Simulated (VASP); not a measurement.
# Ta2O5 (C2) in VASP: a series of runs

Ta2O5 is run at these levels: r2SCAN; tasks: single point.

Program: VASP 6.6.1. These are calculated values, not measurements. Logs are shortened: lines on timing, memory, paths and dates and some standing lists are left out, and cuts for length are marked.

## Step 1: The cell of the first run

The structure is monoclinic, space group C2 (No. 5). Conventional cell: a = 6.209 Å, b = 5.283 Å, c = 5.741 Å, α = 90.00°, β = 119.31°, γ = 90.00°. Ta (site symmetry 1) has 7 O at 1.88 to 2.42 Å within 2.5 Å. O (site symmetry 1) has 3 Ta at 1.97 to 2.42 Å and 5 O at 2.30 to 2.55 Å within 2.6 Å. Within 2.6 Å of O (site symmetry 1) lie 2 Ta at 1.88 to 2.01 Å and 4 O at 2.44 to 2.58 Å. Within 2.9 Å of O (site symmetry 2) lie 4 Ta at 2.18 to 2.40 Å and 6 O at 2.37 to 2.58 Å.

## Step 2: Single point, r2SCAN (strain +0.030 along x and y, -0.015 along z)

Input file POSCAR:

```
Ta2O5
1.0
    3.1044834020     -2.6415892075      0.0079339430
    3.1044834020      2.6415892075      0.0079339430
   -2.8228320341      0.0000000000      4.9987958181
Ta O
2 5
Direct
    0.2283136835      0.1530344410      0.2937755656
    0.8469655590      0.7716863165      0.7062244344
    0.6330858335      0.2167974832      0.6478207565
    0.2364297572      0.1138242488      0.9596519125
    0.2768258988      0.7231741012      0.5000000000
    0.8861757512      0.7635702428      0.0403480875
    0.7832025168      0.3669141665      0.3521792435
```

Input file INCAR.step1:

```
SYSTEM = Ta2O5
PREC     = Accurate       ! precision mode
ENCUT    = 520            ! plane-wave cutoff, eV
ISMEAR   = 0              ! smearing method
SIGMA    = 0.05           ! smearing width, eV
LREAL    = .False.        ! projectors in reciprocal space
LASPH    = .True.         ! aspherical terms in the spheres
NELM     = 80             ! most SCF steps
NBANDS   = 35             ! bands
GGA      = PE             ! functional
ALGO     = Normal         ! electronic algorithm
EDIFF    = 1E-4           ! SCF threshold, eV
LWAVE    = .True.         ! write WAVECAR
LCHARG   = .False.        ! write CHGCAR
```

Input file INCAR.step2:

```
SYSTEM = Ta2O5
PREC     = Accurate       ! precision mode
ENCUT    = 520            ! plane-wave cutoff, eV
EDIFF    = 1E-6           ! SCF threshold, eV
ISMEAR   = 0              ! smearing method
SIGMA    = 0.05           ! smearing width, eV
LREAL    = .False.        ! projectors in reciprocal space
LASPH    = .True.         ! aspherical terms in the spheres
NELM     = 80             ! most SCF steps
ALGO     = Normal         ! electronic algorithm
ISIF     = 2              ! what is computed and relaxed
LWAVE    = .False.        ! write WAVECAR
LCHARG   = .False.        ! write CHGCAR
METAGGA  = R2SCAN         ! meta-GGA
LMIXTAU  = .True.       
NBANDS   = 35             ! bands
ISTART   = 1
```

Input file KPOINTS:

```
Automatic mesh
0
Gamma
  6 6 6
  0 0 0
```

Potentials or basis: VASP PAW PBE potentials, release 64 (Ta_pv, O).

Launch:

```
cat potpaw_PBE.64/Ta_pv/POTCAR potpaw_PBE.64/O/POTCAR > POTCAR
cp INCAR.step1 INCAR
mpirun -np 1 vasp_std > vasp.out
cp INCAR.step2 INCAR
mpirun -np 1 vasp_std > vasp.out
```

OUTCAR:

```text
SYSTEM = Ta2O5
   PREC = Accurate
   ENCUT = 520
   EDIFF = 1E-6
   ISMEAR = 0
   LREAL = .False.
   LASPH = .True.
   NELM = 80
   ISIF = 2
   METAGGA = R2SCAN
   ISTART = 1

 ion  position               nearest neighbor table
   1  0.228  0.153  0.294-   4 1.88   7 1.97   6 2.01   3 2.04   5 2.18   5 2.40   7 2.42   2 3.03
                             2 3.38   2 3.38   2 3.38
   2  0.847  0.772  0.706-   6 1.88   3 1.97   4 2.01   7 2.04   5 2.18   5 2.40   3 2.42   1 3.03
                             1 3.38   1 3.38   1 3.38
   3  0.633  0.217  0.648-   2 1.97   1 2.04   2 2.42
   4  0.236  0.114  0.960-   1 1.88   2 2.01
   5  0.277  0.723  0.500-   2 2.18   1 2.18   2 2.40   1 2.40
   6  0.886  0.764  0.040-   2 1.88   1 2.01
   7  0.783  0.367  0.352-   1 1.97   2 2.04   1 2.42

  LATTYP: Found a base centered monoclinic cell.
 ALAT       =     6.2089870803
 B/A-ratio  =     0.8508921579
 C/A-ratio  =     0.9245890235
 COS(beta)  =    -0.4894904326

  Lattice vectors:

 A1 = (   3.1044834020,  -2.6415892075,   0.0079339430)
 A2 = (   3.1044834020,   2.6415892075,   0.0079339430)
 A3 = (  -2.8228320341,   0.0000000000,   4.9987958181)

Analysis of symmetry for initial positions (statically):
=====================================================================
 Subroutine PRICEL returns:
 Original cell was already a primitive cell.

 Routine SETGRP: Setting up the symmetry group for a
 base centered monoclinic supercell.

 Subroutine GETGRP returns: Found  2 space group operations
 (whereof  2 operations were pure point group operations)
 out of a pool of  4 trial point group operations.

The static configuration has the point symmetry C_2 .

Analysis of symmetry for dynamics (positions and initial velocities):
=====================================================================
 Subroutine PRICEL returns:
 Original cell was already a primitive cell.

 Routine SETGRP: Setting up the symmetry group for a
 base centered monoclinic supercell.

 Subroutine GETGRP returns: Found  2 space group operations
 (whereof  2 operations were pure point group operations)
 out of a pool of  4 trial point group operations.

The dynamic configuration has the point symmetry C_2 .

 Subroutine INISYM returns: Found  2 space group operations
 (whereof  2 operations are pure point group operations),
 and found     1 'primitive' translations

----------------------------------------------------------------------------------------

                                     Primitive cell

  volume of cell :      82.1063

  direct lattice vectors                    reciprocal lattice vectors
     3.104483402 -2.641589208  0.007933943     0.160825293 -0.189279998  0.090818430
     3.104483402  2.641589208  0.007933943     0.160825293  0.189279998  0.090818430
    -2.822832034  0.000000000  4.998795818    -0.000510514  0.000000000  0.199759890

  length of vectors
     4.076257313  4.076257313  5.740761302     0.264461112  0.264461112  0.199760542

  position of ions in fractional coordinates (direct lattice)
     0.228313683  0.153034441  0.293775566
     0.846965559  0.771686317  0.706224434
     0.633085833  0.216797483  0.647820757
     0.236429757  0.113824249  0.959651913
     0.276825899  0.723174101  0.500000000
     0.886175751  0.763570243  0.040348087
     0.783202517  0.366914167  0.352179243

  ion indices of the primitive-cell ions
   primitive index   ion index
                 1           1
                 2           2
                 3           3
                 4           4
                 5           5
                 6           6
                 7           7

----------------------------------------------------------------------------------------

 KPOINTS: Automatic mesh

Automatic generation of k-mesh.
 Grid dimensions read from file:
 generate k-points for:    6    6    6

 Generating k-lattice:

  Cartesian coordinates                     Fractional coordinates (reciprocal lattice)
     0.026804215 -0.031546666  0.015136405     0.166666667  0.000000000 -0.000000000
     0.026804215  0.031546666  0.015136405     0.000000000  0.166666667 -0.000000000
    -0.000085086  0.000000000  0.033293315    -0.000000000 -0.000000000  0.166666667

  Length of vectors
     0.044076852  0.044076852  0.033293424

  Shift w.r.t. Gamma in fractional coordinates (k-lattice)
     0.000000000  0.000000000  0.000000000

 Subroutine IBZKPT returns following result:
 ===========================================

 Found     68 irreducible k-points:

 Following reciprocal coordinates:
            Coordinates               Weight
  0.000000  0.000000  0.000000      1.000000
  0.166667  0.000000  0.000000      4.000000
  0.333333  0.000000 -0.000000      4.000000
  0.500000  0.000000 -0.000000      2.000000
  0.166667  0.166667  0.000000      2.000000
  0.333333  0.166667 -0.000000      4.000000
[... 16 lines left out ...]
 -0.333333  0.166667  0.166667      4.000000
 -0.166667  0.166667  0.166667      4.000000
 [... further k-points ...]
   k-points           NKPTS =     68   k-points in BZ     NKDIM =     68   number of bands    NBANDS=     35
   number of dos      NEDOS =    301   number of ions     NIONS =      7
   total plane-waves  NPLWV =  43200
   dimension x,y,z NGX =    30 NGY =   30 NGZ =   48
   dimension x,y,z NGXF=    60 NGYF=   60 NGZF=   96
   ions per type =               2   5
   NGX,Y,Z   is equivalent  to a cutoff of  12.24, 12.24, 13.90 a.u.
   NGXF,Y,Z  is equivalent  to a cutoff of  24.47, 24.47, 27.80 a.u.
 SYSTEM =  Ta2O5
   PREC   = accura    normal or accurate (medium, high low for compatibility)
   ISTART =      1    job   : 0-new  1-cont  2-samecut
   ICHARG =      0    charge: 1-file 2-atom 10-const
   ISPIN  =      1    spin polarized calculation?
   LNONCOLLINEAR =      F non collinear calculations
   LSORBIT =      F    spin-orbit coupling
   LASPH  =      T    aspherical Exc in radial PAW
   ENCUT  =  520.0 eV  38.22 Ry    6.18 a.u.   7.58  7.58 10.67*2*pi/ulx,y,z
   NELM   =     80;   NELMIN=  2; NELMDL=  0     # of ELM steps
   EDIFF  = 0.1E-05   stopping-criterion for ELM
   LREAL  =      F    real-space projection
   EDIFFG = 0.1E-04   stopping-criterion for IOM
   NSW    =      0    number of steps for IOM
   IBRION =     -1    ionic relax: 0-MD 1-quasi-New 2-CG
   NFREE  =      0    steps in history (QN), initial steepest desc. (CG)
   ISIF   =      2    stress and relaxation
   ISYM   =      2    0-nonsym 1-usesym 2-fastsym
   POTIM  = 0.5000    time-step for ionic-motion
   TEBEG  =    0.0;   TEEND  =   0.0 temperature during run
   PSTRESS=    0.0 pullay stress
   NELECT =      52.0000    total number of electrons
   NUPDOWN=      -1.0000    fix difference up-down
   EMIN   =  10.00;   EMAX   =-10.00  energy-range for DOS
   EFERMI =   0.00;   METHOD = LEGACY
   ISMEAR =     0;   SIGMA  =   0.05  broadening in eV -4-tet -1-fermi 0-gaus
   EFERMI_NEDOS =   21; number of points for ismear=-14 and -15
   IALGO  =     38    algorithm
   IMIX   =      4    mixing-type and parameters
     AMIX     =   0.40;   BMIX     =  1.00
     AMIX_MAG =   1.60;   BMIX_MAG =  1.00
  volume/ion in A,a.u.               =      11.73        79.15
  Fermi-wavevector in a.u.,A,eV,Ry     =   1.405887  2.656742 26.892174  1.976519
  Thomas-Fermi vector in A             =   2.528303
   LORBIT       =      0    0 simple, 1 ext, 2 COOP (PROOUT), +10 PAW based schemes
   METAGGA = R2SCAN    functional components
   LHFCALC =     F    Hartree Fock is set to
   AEXX    =    0.0000 exact exchange contribution
   IVDW    =     0    specifies the selected vdW correction
   LEPSILON=     F    determine dielectric tensor
   LRPA    =     F    only Hartree local field effects (RPA)
 non-spin polarized calculation
 Gauss-broadening in eV      SIGMA  =   0.05
  energy-cutoff  :      520.00
  volume of cell :       82.11
 maximum number of plane-waves:      2239
   NGX = 15   NGY = 15   NGZ = 21

 number of electron      52.0000002 magnetization

 Free energy of the ion-electron system (eV)
  ---------------------------------------------------
  ext. energy  EPLUGINS =         0.00000000
  ---------------------------------------------------
  free energy    TOTEN  =      -145.57505609 eV

  energy without entropy =     -145.57505609  energy(sigma->0) =     -145.57505609

 E-fermi :   2.8434     XC(G=0): -11.8446

 val. band max:        2.5050999419   @ k =   0.0000   0.0000   0.0000
 cond. band min:       5.2600613714   @ k =   0.5000   0.0000  -0.0000
 fundamental gap:      2.7549614295
 Fermi energy:         2.8434135095

 k-point     1 :       0.0000    0.0000    0.0000
  band No.  band energies     occupation
      1     -33.7915      2.00000
      2     -33.5806      2.00000
      3     -33.4724      2.00000
      4     -33.4573      2.00000
      5     -33.3934      2.00000
      6     -33.2336      2.00000
[... 27 lines left out ...]
     34       9.3270      0.00000
     35      10.0277      0.00000

 k-point     2 :       0.1667    0.0000    0.0000
  band No.  band energies     occupation
      1     -33.7778      2.00000
      2     -33.5832      2.00000
      3     -33.4792      2.00000
      4     -33.4657      2.00000
      5     -33.3892      2.00000
      6     -33.2509      2.00000
[... 27 lines left out ...]
     34       9.2533      0.00000
     35       9.8515      0.00000

 k-point     3 :       0.3333    0.0000   -0.0000
  band No.  band energies     occupation
      1     -33.7492      2.00000
      2     -33.5814      2.00000
      3     -33.4967      2.00000
      4     -33.4871      2.00000
      5     -33.3777      2.00000
      6     -33.2882      2.00000
[... 27 lines left out ...]
     34       9.2662      0.00000
     35       9.8922      0.00000
[... 723 lines left out ...]
 k-point    23 :      -0.3333    0.1667    0.1667
  band No.  band energies     occupation
      1     -33.7708      2.00000
      2     -33.5821      2.00000
      3     -33.5190      2.00000
      4     -33.4654      2.00000
      5     -33.4195      2.00000
      6     -33.2361      2.00000
[... 27 lines left out ...]
     34       9.3913      0.00000
     35       9.7658      0.00000

 k-point    24 :      -0.1667    0.1667    0.1667
  band No.  band energies     occupation
      1     -33.7665      2.00000
      2     -33.5804      2.00000
      3     -33.4956      2.00000
      4     -33.4714      2.00000
      5     -33.3976      2.00000
      6     -33.2515      2.00000
[... 27 lines left out ...]
     34       9.3662      0.00000
     35       9.9193      0.00000

 [... further k-points ...]
[... 5 lines left out ...]
  --------------------------------------------------------------------------------------
  -------------------------------------------------------------------------------------
  Total       -4.7853771     -5.1061585      0.3915585      0.0000000      0.0000000     -0.7549235
  in kB      -93.3792584    -99.6388129      7.6406606      0.0000000      0.0000000    -14.7311682
  external PRESSURE =     -61.7924702 kB  Pullay stress =       0.0000000 kB

 VOLUME and BASIS-vectors are now :
 -----------------------------------------------------------------------------
  energy-cutoff  :      520.00
  volume of cell :       82.11
      direct lattice vectors                 reciprocal lattice vectors
     3.104483402 -2.641589208  0.007933943     0.160825293 -0.189279998  0.090818430
     3.104483402  2.641589208  0.007933943     0.160825293  0.189279998  0.090818430
    -2.822832034  0.000000000  4.998795818    -0.000510514  0.000000000  0.199759890

 POSITION                                       TOTAL-FORCE (eV/Angst)
 -----------------------------------------------------------------------------------
      0.35461     -0.19886      1.47155        -0.226766      0.913817      1.133327
      3.03152     -0.19886      3.54311         0.226766      0.913817     -1.133327
      0.80976     -1.09966      3.24507        -0.584397     -0.649683     -0.172449
     -1.62158     -0.32387      4.79988        -0.515399      0.059984     -0.108358
      1.69307      1.17907      2.50733         0.000000     -0.648237      0.000000
      5.00771     -0.32387      0.21478         0.515399      0.059984      0.108358
      2.57638     -1.09966      1.76960         0.584397     -0.649683      0.172449
 -----------------------------------------------------------------------------------
    total drift:                               -0.000000      0.000246      0.000000

  FREE ENERGIE OF THE ION-ELECTRON SYSTEM (eV)
  ---------------------------------------------------
  free  energy   TOTEN  =      -145.5750560906 eV

  energy  without entropy=     -145.5750560906  energy(sigma->0) =     -145.57505609
```

It took 19 min on 1 thread of Intel Xeon 8259CL, shared host; peak memory 0.31 GiB.

What came out:

| Property | Result |
| --- | --- |
| Free energy | -145.5751 eV |
| Pressure | -6.2 GPa |
| Largest force | 1.473 eV/Å |
| Band gap on the k mesh | 2.75 eV (least direct gap 3.15 eV) |

Forces in eV/Å, atoms in the order of the input:
```
Ta  -0.227  0.914  1.133
Ta   0.227  0.914 -1.133
O   -0.584 -0.650 -0.172
O   -0.515  0.060 -0.108
O    0.000 -0.648  0.000
O    0.515  0.060  0.108
O    0.584 -0.650  0.172
```

Levels at points of the mesh, in eV from the valence-band top:
| k point | band 22 | band 23 | band 24 | band 25 | band 26 | band 27 | band 28 | band 29 | band 30 | band 31 |
| --- | --- | --- | --- | --- | --- | --- | --- | --- | --- | --- |
| (0.00, 0.00, 0.00) | -2.11 | -1.79 | -1.59 | -1.10 | 0.00 | 3.75 | 3.94 | 4.42 | 4.54 | 5.12 |
| (0.50, 0.00, 0.00) | -2.05 | -1.81 | -0.93 | -0.75 | -0.69 | 2.76 | 3.97 | 4.35 | 4.90 | 5.59 |
| (0.50, 0.50, 0.00) | -2.04 | -1.41 | -1.27 | -0.70 | -0.21 | 3.19 | 3.28 | 4.04 | 5.09 | 5.59 |
| (0.00, 0.00, 0.50) | -1.95 | -1.79 | -1.29 | -0.99 | -0.80 | 4.17 | 4.23 | 4.48 | 4.73 | 5.49 |
| (0.50, 0.00, 0.50) | -1.87 | -1.66 | -1.41 | -1.05 | -0.64 | 3.52 | 4.00 | 4.32 | 4.94 | 5.33 |
| (0.50, 0.50, 0.50) | -1.91 | -1.78 | -1.36 | -0.50 | -0.42 | 3.24 | 3.50 | 3.79 | 4.56 | 5.29 |

Caveat: the cell differs from its parent crystal (strain +0.030 along x and y, -0.015 along z); the stress differs along the axes, from -10 to 1 GPa; the PAW data sets were made with another functional, which shifts forces and pressure a little; spin-orbit coupling is left out, which moves the levels of the heavy elements.

(Continued in part 2 of 3.)
